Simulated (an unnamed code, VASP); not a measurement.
**Two plane-wave programs on BaAlGeH**

```
Ba Al Ge H
1.0
     4.34484    0.00000    0.00000
    -2.17242    3.76274    0.00000
     0.00000    0.00000    5.21606
Ba Al Ge H
1 1 1 1
Cartesian
  0.0000 0.0000 0.0000
  2.1724 1.2542 2.8141
  0.0000 2.5085 2.3738
  2.1724 1.2542 4.5395
```

Alike in both runs: task single point; functional LDA; k mesh 6 × 6 × 4; occupations gaussian, width 0.1 eV; no spin polarisation.

|  | VASP | unnamed code |
| --- | --- | --- |
| version | VASP 6.6.1 | unnamed code |
| potentials or method | VASP PAW LDA potentials, release 64 (Ba_sv, Al, Ge_d, H) | scalar-relativistic, plane waves, PAW |
| plane-wave cutoff (eV) | 520 | 420 |
| valence electrons in the cell | 28 | 28 |

|  | VASP | unnamed code | unnamed code less VASP |
| --- | --- | --- | --- |
| gap on the k mesh at the Fermi level (eV) | 0.77 | 0.80 | +0.027 |
| least direct gap on the mesh (eV) | 1.25 | 1.28 | +0.023 |
| pressure (GPa) | -2.3 | -2.7 | -0.45 |
| largest component of the traceless stress (GPa) | 0.03 | 0.07 | +0.037 |
| rms of the force components (eV/Å) | 0.040 | 0.040 | +0.0008 |

Atom by atom the forces differ by 0.011 eV/Å (rms over components).

Caveats: spin-orbit coupling is left out, which moves the levels of the heavy elements. Expect the measured gap to be larger: semilocal functionals such as LDA lack the derivative discontinuity. A k mesh can miss the band edges.
